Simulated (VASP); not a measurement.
# Ta2O5 (Pmmm) in VASP: further runs

The runs below take Ta2O5 through single point, with PBEsol.

All numbers are computed with VASP 6.6.1; they aren't measurements. Logs are shortened: lines on timing, memory, paths and dates and some standing lists are left out, and cuts for length are marked.

## (1) The cell of the first run

The structure is orthorhombic, space group Pmmm (No. 47). The conventional cell has a = 3.853 Å, b = 4.052 Å, c = 6.755 Å, α = 90.00°, β = 90.00°, γ = 90.00°. Ta (site symmetry mmm) has 6 O at 2.03 to 2.28 Å within 2.7 Å. Ta (site symmetry mmm) has 6 O at 1.93 to 2.17 Å within 2.6 Å. O (site symmetry mmm) has 2 Ta at 2.03 Å within 2.7 Å. Within 3.1 Å of O (site symmetry mm2) lie 3 Ta at 2.17 to 2.28 Å and 9 O at 2.42 to 3.05 Å. Within 2.8 Å of O (site symmetry mmm) lie 2 Ta at 2.03 Å and 4 O at 2.80 Å. O (site symmetry mmm) has 2 Ta at 1.93 Å within 2.6 Å.

## (2) Single point, PBEsol (strain +0.050 along x and y, +0.050 along z)

INCAR

```
ALGO     = Normal         # electronic algorithm
EDIFF    = 1E-6           # SCF threshold, eV
ENCUT    = 520            # plane-wave cutoff, eV
GGA      = PS             # functional
ISIF     = 2              # what is computed and relaxed
ISMEAR   = 0              # smearing method
LASPH    = T              # aspherical terms in the spheres
LCHARG   = F              # write CHGCAR
LREAL    = F              # projectors in reciprocal space
LWAVE    = F              # write WAVECAR
NBANDS   = 35             # bands
NELM     = 100            # most SCF steps
PREC     = Accurate       # precision mode
SIGMA    = 0.03           # smearing width, eV
```

KPOINTS

```
k-points
0
Gamma
  10 10 6
```

POSCAR

```
Ta2O5
1.0
    3.8534843448      0.0000000000      0.0000000000
    0.0000000000      4.0520410291      0.0000000000
    0.0000000000      0.0000000000      6.7551564930
Ta O
2 5
Direct
    0.5000000000      0.0000000000      0.5000000000
    0.0000000000      0.0000000000      0.0000000000
    0.5000000000      0.5000000000      0.5000000000
    0.0000000000      0.0000000000      0.6792500376
    0.0000000000      0.5000000000      0.0000000000
    0.5000000000      0.0000000000      0.0000000000
    0.0000000000      0.0000000000      0.3207499624
```

Potentials or basis: VASP PAW PBE potentials, release 64 (Ta_pv, O).

Started as:

```bash
$ cat potpaw_PBE.64/Ta_pv/POTCAR potpaw_PBE.64/O/POTCAR > POTCAR
$ mpirun -np 1 vasp_std > vasp.out
```

OUTCAR:

```text
EDIFF = 1E-6
   ENCUT = 520
   GGA = PS
   ISIF = 2
   ISMEAR = 0
   LASPH = T
   LREAL = F
   NELM = 100
   PREC = Accurate

 ion  position               nearest neighbor table
   1  0.500  0.000  0.500-   3 2.03   3 2.03   7 2.28   4 2.28   4 2.28   7 2.28
   2  0.000  0.000  0.000-   6 1.93   6 1.93   5 2.03   5 2.03   4 2.17   7 2.17
   3  0.500  0.500  0.500-   1 2.03   1 2.03
   4  0.000  0.000  0.679-   2 2.17   1 2.28   1 2.28
   5  0.000  0.500  0.000-   2 2.03   2 2.03
   6  0.500  0.000  0.000-   2 1.93   2 1.93
   7  0.000  0.000  0.321-   2 2.17   1 2.28   1 2.28

  LATTYP: Found a simple orthorhombic cell.
 ALAT       =     3.8534843448
 B/A-ratio  =     1.0515265320
 C/A-ratio  =     1.7529995943

  Lattice vectors:

 A1 = (   3.8534843448,   0.0000000000,   0.0000000000)
 A2 = (   0.0000000000,   4.0520410291,   0.0000000000)
 A3 = (   0.0000000000,   0.0000000000,   6.7551564930)

Analysis of symmetry for initial positions (statically):
=====================================================================
 Subroutine PRICEL returns:
 Original cell was already a primitive cell.

 Routine SETGRP: Setting up the symmetry group for a
 simple orthorhombic supercell.

 Subroutine GETGRP returns: Found  8 space group operations
 (whereof  8 operations were pure point group operations)
 out of a pool of  8 trial point group operations.

The static configuration has the point symmetry D_2h.

Analysis of symmetry for dynamics (positions and initial velocities):
=====================================================================
 Subroutine PRICEL returns:
 Original cell was already a primitive cell.

 Routine SETGRP: Setting up the symmetry group for a
 simple orthorhombic supercell.

 Subroutine GETGRP returns: Found  8 space group operations
 (whereof  8 operations were pure point group operations)
 out of a pool of  8 trial point group operations.

The dynamic configuration has the point symmetry D_2h.

 Subroutine INISYM returns: Found  8 space group operations
 (whereof  8 operations are pure point group operations),
 and found     1 'primitive' translations

----------------------------------------------------------------------------------------

                                     Primitive cell

  volume of cell :     105.4782

  direct lattice vectors                    reciprocal lattice vectors
     3.853484345  0.000000000  0.000000000     0.259505401  0.000000000  0.000000000
     0.000000000  4.052041029  0.000000000     0.000000000  0.246789209  0.000000000
[... 97 lines left out ...]
   EDIFFG = 0.1E-04   stopping-criterion for IOM
   NSW    =      0    number of steps for IOM
   IBRION =     -1    ionic relax: 0-MD 1-quasi-New 2-CG
   NFREE  =      0    steps in history (QN), initial steepest desc. (CG)
   ISIF   =      2    stress and relaxation
   ISYM   =      2    0-nonsym 1-usesym 2-fastsym
   POTIM  = 0.5000    time-step for ionic-motion
   TEBEG  =    0.0;   TEEND  =   0.0 temperature during run
   PSTRESS=    0.0 pullay stress
   NELECT =      52.0000    total number of electrons
   NUPDOWN=      -1.0000    fix difference up-down
   EMIN   =  10.00;   EMAX   =-10.00  energy-range for DOS
   EFERMI =   0.00;   METHOD = LEGACY
   ISMEAR =     0;   SIGMA  =   0.03  broadening in eV -4-tet -1-fermi 0-gaus
   EFERMI_NEDOS =   21; number of points for ismear=-14 and -15
   IALGO  =     38    algorithm
   IMIX   =      4    mixing-type and parameters
     AMIX     =   0.40;   BMIX     =  1.00
     AMIX_MAG =   1.60;   BMIX_MAG =  1.00
  volume/ion in A,a.u.               =      15.07       101.69
  Fermi-wavevector in a.u.,A,eV,Ry     =   1.293267  2.443921 22.756296  1.672541
  Thomas-Fermi vector in A             =   2.424924
   LORBIT       =      0    0 simple, 1 ext, 2 COOP (PROOUT), +10 PAW based schemes
   GGA     = PS    functional components
   LHFCALC =     F    Hartree Fock is set to
   AEXX    =    0.0000 exact exchange contribution
   IVDW    =     0    specifies the selected vdW correction
   LEPSILON=     F    determine dielectric tensor
   LRPA    =     F    only Hartree local field effects (RPA)
 non-spin polarized calculation
 Gauss-broadening in eV      SIGMA  =   0.03
  energy-cutoff  :      520.00
  volume of cell :      105.48
 maximum number of plane-waves:      2870
 NGX is ok and might be reduce to    30
   NGX = 15   NGY = 15   NGZ = 25

 number of electron      51.9999990 magnetization

 Free energy of the ion-electron system (eV)
  ---------------------------------------------------
  ext. energy  EPLUGINS =         0.00000000
  ---------------------------------------------------
  free energy    TOTEN  =       -67.63336875 eV

  energy without entropy =      -67.63329873  energy(sigma->0) =      -67.63333374

 E-fermi :   1.2277     XC(G=0):  -9.9505

 val. band max:        1.1903383251   @ k =   0.5000   0.5000   0.5000
 cond. band min:       1.2577443059   @ k =   0.5000   0.0000   0.0000
 fundamental gap:      0.0674059808
 Fermi energy:         1.2276753235

 k-point     1 :       0.0000    0.0000    0.0000
  band No.  band energies     occupation
      1     -35.9355      2.00000
      2     -35.5374      2.00000
      3     -35.5293      2.00000
      4     -33.7537      2.00000
      5     -33.7477      2.00000
      6     -33.4898      2.00000
[... 901 lines left out ...]
     34       7.3692      0.00000
     35       7.6276      0.00000

 [... further k-points ...]
[... 5 lines left out ...]
  --------------------------------------------------------------------------------------
  -------------------------------------------------------------------------------------
  Total      -19.5385084    -19.9389372    -10.5459323      0.0000000      0.0000000      0.0000000
  in kB     -296.7830819   -302.8654552   -160.1890091      0.0000000      0.0000000      0.0000000
  external PRESSURE =    -253.2791821 kB  Pullay stress =       0.0000000 kB

 VOLUME and BASIS-vectors are now :
 -----------------------------------------------------------------------------
  energy-cutoff  :      520.00
  volume of cell :      105.48
      direct lattice vectors                 reciprocal lattice vectors
     3.853484345  0.000000000  0.000000000     0.259505401  0.000000000  0.000000000
     0.000000000  4.052041029  0.000000000     0.000000000  0.246789209  0.000000000
     0.000000000  0.000000000  6.755156493     0.000000000  0.000000000  0.148035060

 POSITION                                       TOTAL-FORCE (eV/Angst)
 -----------------------------------------------------------------------------------
      1.92674      0.00000      3.37758        -0.000000      0.000000      0.000000
      0.00000      0.00000      0.00000        -0.000000      0.000000      0.000000
      1.92674      2.02602      3.37758        -0.000000      0.000000      0.000000
      0.00000      0.00000      4.58844         0.000000      0.000000      0.168114
      0.00000      2.02602      0.00000        -0.000000      0.000000      0.000000
      1.92674      0.00000      0.00000        -0.000000      0.000000      0.000000
      0.00000      0.00000      2.16672        -0.000000      0.000000     -0.168114
 -----------------------------------------------------------------------------------
    total drift:                                0.000000     -0.000000      0.000000

  FREE ENERGIE OF THE ION-ELECTRON SYSTEM (eV)
  ---------------------------------------------------
  free  energy   TOTEN  =       -67.6333687501 eV

  energy  without entropy=      -67.6332987290  energy(sigma->0) =      -67.63333374
```

It took 9.4 min on 1 thread of Intel Xeon 8259CL, shared host; peak memory 0.5 GiB.

Results:

```
Free energy            : -67.6334 eV
Pressure               : -25.3 GPa
Largest force          : 0.168 eV/Å
Band gap on the k mesh : 0.07 eV (least direct gap 0.19 eV)
```

Forces on the atoms (eV/Å):
```
Ta   0.000  0.000  0.000
Ta   0.000  0.000  0.000
O    0.000  0.000  0.000
O    0.000  0.000  0.168
O    0.000  0.000  0.000
O    0.000  0.000  0.000
O    0.000  0.000 -0.168
```

Levels at points of the mesh, in eV from the valence-band top:
| k point | band 24 | band 25 | band 26 | band 27 | band 28 | band 29 |
| --- | --- | --- | --- | --- | --- | --- |
| (0.00, 0.00, 0.00) | -1.02 | -0.88 | -0.62 | 0.07 | 0.57 | 0.82 |
| (0.50, 0.00, 0.00) | -1.58 | -1.33 | -1.06 | 0.07 | 0.15 | 1.83 |
| (0.00, 0.50, 0.00) | -2.12 | -1.43 | -0.77 | 0.24 | 1.69 | 3.00 |
| (0.50, 0.50, 0.00) | -1.41 | -0.87 | 0.00 | 0.19 | 2.42 | 2.70 |
| (0.00, 0.00, 0.50) | -1.13 | -1.04 | -0.63 | 0.57 | 0.59 | 1.06 |
| (0.50, 0.00, 0.50) | -1.28 | -1.27 | -1.07 | 0.10 | 0.41 | 1.15 |
| (0.00, 0.50, 0.50) | -2.21 | -1.43 | -1.30 | 0.72 | 2.21 | 3.01 |
| (0.50, 0.50, 0.50) | -1.98 | -0.84 | 0.00 | 0.47 | 2.18 | 2.71 |

Caveat: the cell differs from its parent crystal (strain +0.050 along x and y, +0.050 along z); the stress differs along the axes, from -30 to -16 GPa; the PAW data sets were made with another functional, which shifts forces and pressure a little; spin-orbit coupling is left out, which moves the levels of the heavy elements. A k mesh can miss the band edges.

## (3) Single point, PBEsol (strain -0.050 along x and y, -0.050 along z)

INCAR

```
SYSTEM = Ta2O5
ALGO = Normal
EDIFF = 1E-6
ENCUT = 520
GGA = PS
ISIF = 2
ISMEAR = 0
LASPH = .TRUE.
LCHARG = .TRUE.
LELF = .TRUE.
LREAL = .FALSE.
LVHAR = .TRUE.
LWAVE = .FALSE.
NBANDS = 35
NELM = 60
PREC = Accurate
SIGMA = 0.03
```

KPOINTS

```
k-points
0
G
  10 10 6
  0 0 0
```

Edit POSCAR of step 2 so:

```diff
@@ -2,5 +2,5 @@
 1.0
-    3.8534843448      0.0000000000      0.0000000000
-    0.0000000000      4.0520410291      0.0000000000
-    0.0000000000      0.0000000000      6.7551564930
+    3.4864858358      0.0000000000      0.0000000000
+    0.0000000000      3.6661323597      0.0000000000
+    0.0000000000      0.0000000000      6.1118082556
 Ta O
```

Potentials or basis: VASP PAW PBE potentials, release 64 (Ta_pv, O).

Started as:

```bash
$ cat potpaw_PBE.64/Ta_pv/POTCAR potpaw_PBE.64/O/POTCAR > POTCAR
$ mpirun -np 1 vasp_std > vasp.out
```

It took 7.1 min on 1 thread of Oxide Virtual Turin-like, shared host; peak memory 0.37 GiB.

The run converged. Its results:

```yaml
Free_energy: -66.9045 eV
Pressure: 53.9 GPa
Largest_force: 0.277 eV/Å
Band_gap_on_the_k_mesh: 0.47 eV (least direct gap 0.79 eV)
```

Forces on the atoms (eV/Å):
```
Ta   0.000  0.000  0.000
Ta   0.000  0.000  0.000
O    0.000  0.000  0.000
O    0.000  0.000 -0.277
O    0.000  0.000  0.000
O    0.000  0.000  0.000
O    0.000  0.000  0.277
```

Stress tensor (GPa, compression positive):
```
63.09  0.00  0.00
 0.00 65.00  0.00
 0.00  0.00 33.70
```

Levels at points of the mesh, in eV from the valence-band top:
```csv
k point,band 22,band 23,band 24,band 25,band 26,band 27,band 28,band 29,band 30,band 31
"(0.00, 0.00, 0.00)",-1.89,-1.64,-1.13,-0.47,-0.47,0.72,1.11,1.65,2.41,2.59
"(0.50, 0.00, 0.00)",-2.68,-2.29,-2.17,-1.59,-0.72,0.47,0.67,3.02,3.92,4.72
"(0.00, 0.50, 0.00)",-3.32,-2.97,-1.37,-1.03,-0.78,1.09,2.50,4.96,5.09,6.57
"(0.50, 0.50, 0.00)",-2.47,-2.43,-1.83,-1.25,0.00,0.79,4.50,4.79,5.55,7.13
"(0.00, 0.00, 0.50)",-2.38,-1.81,-1.70,-0.49,-0.48,1.13,1.69,2.04,2.55,3.24
"(0.50, 0.00, 0.50)",-2.68,-2.53,-2.05,-1.67,-0.64,0.55,1.19,1.76,4.47,4.76
"(0.00, 0.50, 0.50)",-3.34,-3.06,-1.94,-1.92,-0.81,1.98,3.32,4.96,5.11,6.55
"(0.50, 0.50, 0.50)",-4.03,-3.93,-2.91,-1.08,0.00,1.32,4.57,4.61,5.44,7.02
```

Caveat: the cell differs from its parent crystal (strain -0.050 along x and y, -0.050 along z); the stress differs along the axes, from 34 to 65 GPa; the PAW data sets were made with another functional, which shifts forces and pressure a little; spin-orbit coupling is left out, which moves the levels of the heavy elements.

## (4) Single point, PBEsol (strain -0.050 along x and y, +0.000 along z)

INCAR

```
  ALGO = Normal
  EDIFF = 1E-6
  ENCUT = 520
  GGA = PS
  ISIF = 2
  ISMEAR = 0
  LASPH = T
  LCHARG = T
  LELF = T
  LREAL = F
  LVHAR = T
  LWAVE = F
  NBANDS = 35
  NELM = 80
  PREC = Accurate
  SIGMA = 0.03
```

KPOINTS

```
k-points
0
Gamma
  10 10 6
```

Edit POSCAR of step 3 so:

```diff
@@ -4,3 +4,3 @@
     0.0000000000      3.6661323597      0.0000000000
-    0.0000000000      0.0000000000      6.1118082556
+    0.0000000000      0.0000000000      6.4334823743
 Ta O
```

Potentials or basis: VASP PAW PBE potentials, release 64 (Ta_pv, O).

Started as:

```bash
$ cat potpaw_PBE.64/Ta_pv/POTCAR potpaw_PBE.64/O/POTCAR > POTCAR
$ mpirun -np 1 vasp_std > vasp.out
```

OUTCAR:

```text
EDIFF = 1E-6
   ENCUT = 520
   GGA = PS
   ISIF = 2
   ISMEAR = 0
   LASPH = T
   LREAL = F
   NELM = 80
   PREC = Accurate

 ion  position               nearest neighbor table
   1  0.500  0.000  0.500-   3 1.83   3 1.83   7 2.09   4 2.09   4 2.09   7 2.09
   2  0.000  0.000  0.000-   6 1.74   6 1.74   5 1.83   5 1.83   4 2.06   7 2.06
   3  0.500  0.500  0.500-   1 1.83   1 1.83
   4  0.000  0.000  0.679-   2 2.06   1 2.09   1 2.09
   5  0.000  0.500  0.000-   2 1.83   2 1.83
   6  0.500  0.000  0.000-   2 1.74   2 1.74
   7  0.000  0.000  0.321-   2 2.06   1 2.09   1 2.09

  LATTYP: Found a simple orthorhombic cell.
 ALAT       =     3.4864858358
 B/A-ratio  =     1.0515265320
 C/A-ratio  =     1.8452627308

  Lattice vectors:

 A1 = (   3.4864858358,   0.0000000000,   0.0000000000)
 A2 = (   0.0000000000,   3.6661323597,   0.0000000000)
 A3 = (   0.0000000000,   0.0000000000,   6.4334823743)

Analysis of symmetry for initial positions (statically):
=====================================================================
 Subroutine PRICEL returns:
 Original cell was already a primitive cell.

 Routine SETGRP: Setting up the symmetry group for a
 simple orthorhombic supercell.

[... 176 lines left out ...]

 E-fermi :   3.3297     XC(G=0): -11.1654

 val. band max:        3.1298596761   @ k =   0.5000   0.5000   0.5000
 cond. band min:       3.7154145027   @ k =   0.5000   0.0000   0.0000
 fundamental gap:      0.5855548265
 Fermi energy:         3.3296884562

 k-point     1 :       0.0000    0.0000    0.0000
  band No.  band energies     occupation
      1     -32.9779      2.00000
      2     -32.9013      2.00000
      3     -32.6117      2.00000
      4     -31.1298      2.00000
      5     -30.7001      2.00000
      6     -30.6543      2.00000
[... 901 lines left out ...]
     34      11.5625      0.00000
     35      12.1347      0.00000

 [... further k-points ...]
[... 5 lines left out ...]
  --------------------------------------------------------------------------------------
  -------------------------------------------------------------------------------------
  Total       26.1536505     30.6776409      4.9421739      0.0000000      0.0000000      0.0000000
  in kB      509.5663464    597.7098055     96.2911651      0.0000000      0.0000000      0.0000000
  external PRESSURE =     401.1891057 kB  Pullay stress =       0.0000000 kB

 VOLUME and BASIS-vectors are now :
 -----------------------------------------------------------------------------
  energy-cutoff  :      520.00
  volume of cell :       82.23
      direct lattice vectors                 reciprocal lattice vectors
     3.486485836  0.000000000  0.000000000     0.286821759  0.000000000  0.000000000
     0.000000000  3.666132360  0.000000000     0.000000000  0.272767020  0.000000000
     0.000000000  0.000000000  6.433482374     0.000000000  0.000000000  0.155436814

 POSITION                                       TOTAL-FORCE (eV/Angst)
 -----------------------------------------------------------------------------------
      1.74324      0.00000      3.21674         0.000000      0.000000      0.000000
      0.00000      0.00000      0.00000         0.000000      0.000000      0.000000
      1.74324      1.83307      3.21674         0.000000      0.000000      0.000000
      0.00000      0.00000      4.36994         0.000000     -0.000000      0.374205
      0.00000      1.83307      0.00000         0.000000      0.000000      0.000000
      1.74324      0.00000      0.00000         0.000000      0.000000      0.000000
      0.00000      0.00000      2.06354         0.000000     -0.000000     -0.374205
 -----------------------------------------------------------------------------------
    total drift:                                0.000000      0.000000      0.000000

  FREE ENERGIE OF THE ION-ELECTRON SYSTEM (eV)
  ---------------------------------------------------
  free  energy   TOTEN  =       -67.4462771066 eV

  energy  without entropy=      -67.4462771066  energy(sigma->0) =      -67.44627711
```

Run time: 8.5 min. Hardware: 1 thread of Oxide Virtual Turin-like, shared host; peak memory 0.38 GiB.

Results:

| Property | Result |
| --- | --- |
| Free energy | -67.4463 eV |
| Pressure | 40.1 GPa |
| Largest force | 0.374 eV/Å |
| Band gap on the k mesh | 0.59 eV (least direct gap 1.04 eV) |

Forces on the atoms (eV/Å):
```
Ta   0.000  0.000  0.000
Ta   0.000  0.000  0.000
O    0.000  0.000  0.000
O    0.000  0.000  0.374
O    0.000  0.000  0.000
O    0.000  0.000  0.000
O    0.000  0.000 -0.374
```

Caveat: the cell differs from its parent crystal (strain -0.050 along x and y, +0.000 along z); the stress differs along the axes, from 10 to 60 GPa; the PAW data sets were made with another functional, which shifts forces and pressure a little; spin-orbit coupling is left out, which moves the levels of the heavy elements.

## (5) Overview

```csv
cell,gap on the mesh (eV),pressure (GPa),largest force (eV/Å)
"a = 3.853, b = 4.052, c = 6.755 Å, 7 atoms",0.07,-25.3,0.17
"a = 3.486, b = 3.666, c = 6.112 Å, 7 atoms",0.47,53.9,0.28
"a = 3.486, b = 3.666, c = 6.433 Å, 7 atoms",0.59,40.1,0.37
```

Alike in all rows: task single point; level PBEsol; potentials or basis VASP PAW PBE potentials, release 64 (Ta_pv, O); no spin polarisation; k mesh 10 × 10 × 6; cutoff (eV) 520; smearing gaussian 0.03 eV.

Caveats: the PAW data sets were made with another functional, which shifts forces and pressure a little; spin-orbit coupling is left out, which moves the levels of the heavy elements; the stress differs along the axes, from -30 to -16 GPa (at least some runs); the stress differs along the axes, from 34 to 65 GPa (at least some runs); the stress differs along the axes, from 10 to 60 GPa (at least some runs).

Total energies depend on the potentials used, so only differences within one code and one set of settings carry meaning.
